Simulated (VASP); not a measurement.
# K2NaCl3 (I4/mmm) in VASP: single point with PBEsol

Aim: the single point of K2NaCl3 with PBEsol.

All numbers are computed with VASP 6.6.1; they aren't measurements. Logs are shortened: lines on timing, memory, paths and dates and some standing lists are left out, and cuts for length are marked.

## (1) The cell of the first run

The structure is tetragonal, space group I4/mmm (No. 139). The conventional cell has a = 4.307 Å, b = 4.307 Å, c = 18.037 Å, α = 90.00°, β = 90.00°, γ = 90.00°. K (site symmetry 4mm) has 6 Cl at 2.99 to 3.16 Å within 3.9 Å. Na (site symmetry 4/mmm) has 6 Cl at 2.86 to 3.05 Å within 3.8 Å. Cl (site symmetry 4mm) has 1 Na at 2.86 Å and 5 K at 3.05 to 3.16 Å within 3.8 Å. Cl (site symmetry 4/mmm) has 2 K at 2.99 Å and 4 Na at 3.05 Å within 3.9 Å.

## (2) Single point, PBEsol

INCAR reads:

```
SYSTEM = K2NaCl3
PREC = Accurate ; ENCUT = 520
EDIFF = 1E-7 ; ISMEAR = 0
SIGMA = 0.02 ; LREAL = .FALSE.
LASPH = .TRUE. ; NELM = 80
ALGO = Normal ; ISIF = 2
LWAVE = .FALSE. ; LCHARG = .FALSE.
GGA = PS ; NBANDS = 32
```

KPOINTS reads:

```
regular mesh
0
G
  8 8 8
  0 0 0
```

POSCAR reads:

```
K2NaCl3
1.0
   -2.1536602984      2.1536602984      9.0184821536
    2.1536602984     -2.1536602984      9.0184821536
    2.1536602984      2.1536602984     -9.0184821536
K Na Cl
2 1 3
Direct
    0.3340338390      0.3340338390      0.0000000000
    0.6659661610      0.6659661610      0.0000000000
    0.0000000000      0.0000000000      0.0000000000
    0.8412678259      0.8412678259      0.0000000000
    0.1587321741      0.1587321741      0.0000000000
    0.5000000000      0.5000000000      0.0000000000
```

Potentials or basis: VASP PAW PBE potentials, release 64 (K_sv, Na_pv, Cl).

Launch:

```console
> cat potpaw_PBE.64/K_sv/POTCAR potpaw_PBE.64/Na_pv/POTCAR potpaw_PBE.64/Cl/POTCAR > POTCAR
> mpirun -np 1 vasp_std > vasp.out
```

OUTCAR:

```text
SYSTEM = K2NaCl3
   PREC = Accurate
   ENCUT = 520
   EDIFF = 1E-7
   ISMEAR = 0
   LREAL = .FALSE.
   LASPH = .TRUE.
   NELM = 80
   ISIF = 2
   GGA = PS

 ion  position               nearest neighbor table
   1  0.334  0.334  0.000-   6 2.99   4 3.05   4 3.05   4 3.05   4 3.05   5 3.16
   2  0.666  0.666  0.000-   6 2.99   5 3.05   5 3.05   5 3.05   5 3.05   4 3.16
   3  0.000  0.000  0.000-
   4  0.841  0.841  0.000-   1 3.05   1 3.05   1 3.05   1 3.05   2 3.16
   5  0.159  0.159  0.000-   2 3.05   2 3.05   2 3.05   2 3.05   1 3.16
   6  0.500  0.500  0.000-   1 2.99   2 2.99

  LATTYP: Found a body centered tetragonal cell.
 ALAT       =     4.3073205968
 C/A-ratio  =     4.1875137691

  Lattice vectors:

 A1 = (  -2.1536602984,   2.1536602984,   9.0184821536)
 A2 = (   2.1536602984,  -2.1536602984,   9.0184821536)
 A3 = (   2.1536602984,   2.1536602984,  -9.0184821536)

Analysis of symmetry for initial positions (statically):
=====================================================================
 Subroutine PRICEL returns:
 Original cell was already a primitive cell.

 Routine SETGRP: Setting up the symmetry group for a
 body centered tetragonal supercell.

 Subroutine GETGRP returns: Found 16 space group operations
 (whereof 16 operations were pure point group operations)
 out of a pool of 16 trial point group operations.

The static configuration has the point symmetry D_4h.

Analysis of symmetry for dynamics (positions and initial velocities):
=====================================================================
 Subroutine PRICEL returns:
 Original cell was already a primitive cell.

 Routine SETGRP: Setting up the symmetry group for a
 body centered tetragonal supercell.

 Subroutine GETGRP returns: Found 16 space group operations
 (whereof 16 operations were pure point group operations)
 out of a pool of 16 trial point group operations.

The dynamic configuration has the point symmetry D_4h.

 Subroutine INISYM returns: Found 16 space group operations
 (whereof 16 operations are pure point group operations),
 and found     1 'primitive' translations

----------------------------------------------------------------------------------------

                                     Primitive cell

  volume of cell :     167.3200

  direct lattice vectors                    reciprocal lattice vectors
    -2.153660298  2.153660298  9.018482154     0.000000000  0.232162890  0.055441702
     2.153660298 -2.153660298  9.018482154     0.232162890  0.000000000  0.055441702
     2.153660298  2.153660298 -9.018482154     0.232162890  0.232162890  0.000000000

  length of vectors
     9.518903598  9.518903598  9.518903598     0.238690993  0.238690993  0.328327908

  position of ions in fractional coordinates (direct lattice)
     0.334033839  0.334033839  0.000000000
     0.665966161  0.665966161  0.000000000
     0.000000000  0.000000000  0.000000000
     0.841267826  0.841267826  0.000000000
     0.158732174  0.158732174  0.000000000
     0.500000000  0.500000000  0.000000000

  ion indices of the primitive-cell ions
   primitive index   ion index
                 1           1
                 2           2
                 3           3
                 4           4
                 5           5
                 6           6

----------------------------------------------------------------------------------------

 KPOINTS: regular mesh

Automatic generation of k-mesh.
 Grid dimensions read from file:
 generate k-points for:    8    8    8

 Generating k-lattice:

  Cartesian coordinates                     Fractional coordinates (reciprocal lattice)
     0.000000000  0.029020361  0.006930213     0.125000000  0.000000000  0.000000000
     0.029020361  0.000000000  0.006930213     0.000000000  0.125000000  0.000000000
     0.029020361  0.029020361  0.000000000     0.000000000  0.000000000  0.125000000

  Length of vectors
     0.029836374  0.029836374  0.041040989

  Shift w.r.t. Gamma in fractional coordinates (k-lattice)
     0.000000000  0.000000000  0.000000000

 Subroutine IBZKPT returns following result:
 ===========================================

 Found     59 irreducible k-points:

 Following reciprocal coordinates:
            Coordinates               Weight
  0.000000  0.000000  0.000000      1.000000
  0.125000  0.000000  0.000000      8.000000
  0.250000  0.000000  0.000000      8.000000
  0.375000 -0.000000  0.000000      8.000000
  0.500000  0.000000  0.000000      4.000000
  0.125000  0.125000  0.000000      8.000000
[... 16 lines left out ...]
  0.250000  0.125000  0.125000     16.000000
  0.375000  0.125000  0.125000      8.000000
 [... further k-points ...]
   k-points           NKPTS =     59   k-points in BZ     NKDIM =     59   number of bands    NBANDS=     32
   number of dos      NEDOS =    301   number of ions     NIONS =      6
   total plane-waves  NPLWV = 373248
   dimension x,y,z NGX =    72 NGY =   72 NGZ =   72
   dimension x,y,z NGXF=   144 NGYF=  144 NGZF=  144
   ions per type =               2   1   3
   NGX,Y,Z   is equivalent  to a cutoff of  12.57, 12.57, 12.57 a.u.
   NGXF,Y,Z  is equivalent  to a cutoff of  25.15, 25.15, 25.15 a.u.
 SYSTEM =  K2NaCl3
   PREC   = accura    normal or accurate (medium, high low for compatibility)
   ISTART =      0    job   : 0-new  1-cont  2-samecut
   ICHARG =      2    charge: 1-file 2-atom 10-const
   ISPIN  =      1    spin polarized calculation?
   LNONCOLLINEAR =      F non collinear calculations
   LSORBIT =      F    spin-orbit coupling
   LASPH  =      T    aspherical Exc in radial PAW
   ENCUT  =  520.0 eV  38.22 Ry    6.18 a.u.  17.70 17.70 17.70*2*pi/ulx,y,z
   NELM   =     80;   NELMIN=  2; NELMDL= -5     # of ELM steps
   EDIFF  = 0.1E-06   stopping-criterion for ELM
   LREAL  =      F    real-space projection
   EDIFFG = 0.1E-05   stopping-criterion for IOM
   NSW    =      0    number of steps for IOM
   IBRION =     -1    ionic relax: 0-MD 1-quasi-New 2-CG
   NFREE  =      0    steps in history (QN), initial steepest desc. (CG)
   ISIF   =      2    stress and relaxation
   ISYM   =      2    0-nonsym 1-usesym 2-fastsym
   POTIM  = 0.5000    time-step for ionic-motion
   TEBEG  =    0.0;   TEEND  =   0.0 temperature during run
   PSTRESS=    0.0 pullay stress
   NELECT =      46.0000    total number of electrons
   NUPDOWN=      -1.0000    fix difference up-down
   EMIN   =  10.00;   EMAX   =-10.00  energy-range for DOS
   EFERMI =   0.00;   METHOD = LEGACY
   ISMEAR =     0;   SIGMA  =   0.02  broadening in eV -4-tet -1-fermi 0-gaus
   EFERMI_NEDOS =   21; number of points for ismear=-14 and -15
   IALGO  =     38    algorithm
   IMIX   =      4    mixing-type and parameters
     AMIX     =   0.40;   BMIX     =  1.00
     AMIX_MAG =   1.60;   BMIX_MAG =  1.00
  volume/ion in A,a.u.               =      27.89       188.19
  Fermi-wavevector in a.u.,A,eV,Ry     =   1.064498  2.011609 15.417522  1.133156
  Thomas-Fermi vector in A             =   2.200018
   LORBIT       =      0    0 simple, 1 ext, 2 COOP (PROOUT), +10 PAW based schemes
   GGA     = PS    functional components
   LHFCALC =     F    Hartree Fock is set to
   AEXX    =    0.0000 exact exchange contribution
   IVDW    =     0    specifies the selected vdW correction
   LEPSILON=     F    determine dielectric tensor
   LRPA    =     F    only Hartree local field effects (RPA)
 non-spin polarized calculation
 Gauss-broadening in eV      SIGMA  =   0.02
  energy-cutoff  :      520.00
  volume of cell :      167.32
 maximum number of plane-waves:      4552
   NGX = 35   NGY = 35   NGZ = 35

 number of electron      45.9999994 magnetization

 Free energy of the ion-electron system (eV)
  ---------------------------------------------------
  ext. energy  EPLUGINS =         0.00000000
  ---------------------------------------------------
  free energy    TOTEN  =       -20.87182568 eV

  energy without entropy =      -20.87182568  energy(sigma->0) =      -20.87182568

 E-fermi :  -1.3494     XC(G=0):  -7.9438

 val. band max:       -1.5329791068   @ k =   0.0000   0.0000   0.0000
 cond. band min:       3.3501166439   @ k =   0.0000   0.0000   0.0000
 fundamental gap:      4.8830957506
 Fermi energy:        -1.3493700745

 k-point     1 :       0.0000    0.0000    0.0000
  band No.  band energies     occupation
      1     -28.4431      2.00000
      2     -28.4314      2.00000
      3     -22.5339      2.00000
      4     -22.5339      2.00000
      5     -22.5304      2.00000
      6     -13.8293      2.00000
[... 24 lines left out ...]
     31       7.8858      0.00000
     32       8.0273      0.00000

 k-point     2 :       0.1250    0.0000    0.0000
  band No.  band energies     occupation
      1     -28.4417      2.00000
      2     -28.4309      2.00000
      3     -22.5347      2.00000
      4     -22.5338      2.00000
      5     -22.5303      2.00000
      6     -13.8536      2.00000
[... 24 lines left out ...]
     31       8.0838      0.00000
     32       8.1178      0.00000

 k-point     3 :       0.2500    0.0000    0.0000
  band No.  band energies     occupation
      1     -28.4381      2.00000
      2     -28.4299      2.00000
      3     -22.5366      2.00000
      4     -22.5336      2.00000
      5     -22.5302      2.00000
      6     -13.9130      2.00000
[... 24 lines left out ...]
     31       8.1244      0.00000
     32       8.3510      0.00000

 k-point     4 :       0.3750   -0.0000    0.0000
  band No.  band energies     occupation
      1     -28.4340      2.00000
      2     -28.4295      2.00000
      3     -22.5385      2.00000
      4     -22.5334      2.00000
      5     -22.5301      2.00000
      6     -13.9703      2.00000
[... 654 lines left out ...]
     31       8.2836      0.00000
     32       8.3757      0.00000

 k-point    23 :       0.2500    0.1250    0.1250
  band No.  band energies     occupation
      1     -28.4306      2.00000
      2     -28.4274      2.00000
      3     -22.5378      2.00000
      4     -22.5356      2.00000
      5     -22.5299      2.00000
      6     -13.8826      2.00000
[... 24 lines left out ...]
     31       8.4436      0.00000
     32       8.6429      0.00000

 k-point    24 :       0.3750    0.1250    0.1250
  band No.  band energies     occupation
      1     -28.4282      2.00000
      2     -28.4280      2.00000
      3     -22.5385      2.00000
      4     -22.5355      2.00000
      5     -22.5299      2.00000
      6     -13.8762      2.00000
[... 24 lines left out ...]
     31       8.5948      0.00000
     32       8.9727      0.00000

 [... further k-points ...]

------------------------ aborting loop because EDIFF is reached ----------------------------------------

  FORCE on cell =-STRESS in cart. coord.  units (eV):
  Direction    XX          YY          ZZ          XY          YZ          ZX
  --------------------------------------------------------------------------------------
  -------------------------------------------------------------------------------------
  Total        0.0450448      0.0450448      0.0544354      0.0000000      0.0000000      0.0000000
  in kB        0.4313276      0.4313276      0.5212481      0.0000000      0.0000000      0.0000000
  external PRESSURE =       0.4613011 kB  Pullay stress =       0.0000000 kB

 VOLUME and BASIS-vectors are now :
 -----------------------------------------------------------------------------
  energy-cutoff  :      520.00
  volume of cell :      167.32
      direct lattice vectors                 reciprocal lattice vectors
    -2.153660298  2.153660298  9.018482154     0.000000000  0.232162890  0.055441702
     2.153660298 -2.153660298  9.018482154     0.232162890  0.000000000  0.055441702
     2.153660298  2.153660298 -9.018482154     0.232162890  0.232162890  0.000000000

 POSITION                                       TOTAL-FORCE (eV/Angst)
 -----------------------------------------------------------------------------------
      0.00000      0.00000      6.02496        -0.000000     -0.000000     -0.005200
      0.00000      0.00000     12.01201         0.000000      0.000000      0.005200
      0.00000      0.00000      0.00000         0.000000      0.000000      0.000000
      0.00000      0.00000     15.17392         0.000000      0.000000      0.004022
      0.00000      0.00000      2.86305        -0.000000     -0.000000     -0.004022
      0.00000      0.00000      9.01848         0.000000      0.000000      0.000000
 -----------------------------------------------------------------------------------
    total drift:                               -0.000000      0.000000      0.000000

  FREE ENERGIE OF THE ION-ELECTRON SYSTEM (eV)
  ---------------------------------------------------
  free  energy   TOTEN  =       -20.8718256779 eV

  energy  without entropy=      -20.8718256779  energy(sigma->0) =      -20.87182568
```

It took 20 min on 1 thread of Intel Xeon Platinum 8488C (Sapphire Rapids), shared host; peak memory 0.83 GiB.

Results:

```yaml
Free_energy: -20.8718 eV
Pressure: 0.0 GPa
Largest_force: 0.005 eV/Å
Band_gap_on_the_k_mesh: 4.88 eV
```

Forces on the atoms (eV/Å):
```
K    0.000  0.000 -0.005
K    0.000  0.000  0.005
Na   0.000  0.000  0.000
Cl   0.000  0.000  0.004
Cl   0.000  0.000 -0.004
Cl   0.000  0.000  0.000
```

Levels at points of the mesh, in eV from the valence-band top:
| k point | band 21 | band 22 | band 23 | band 24 | band 25 | band 26 |
| --- | --- | --- | --- | --- | --- | --- |
| (0.00, 0.00, 0.00) | -0.01 | 0.00 | 0.00 | 4.88 | 6.60 | 7.13 |
| (0.50, 0.00, 0.00) | -0.33 | -0.24 | -0.11 | 7.15 | 7.47 | 7.50 |
| (0.50, 0.50, 0.00) | -0.44 | -0.31 | -0.25 | 6.58 | 6.96 | 7.38 |
| (0.50, 0.50, 0.50) | -0.19 | -0.05 | -0.05 | 5.59 | 5.97 | 6.48 |

Caveat: the PAW data sets were made with another functional, which shifts forces and pressure a little.
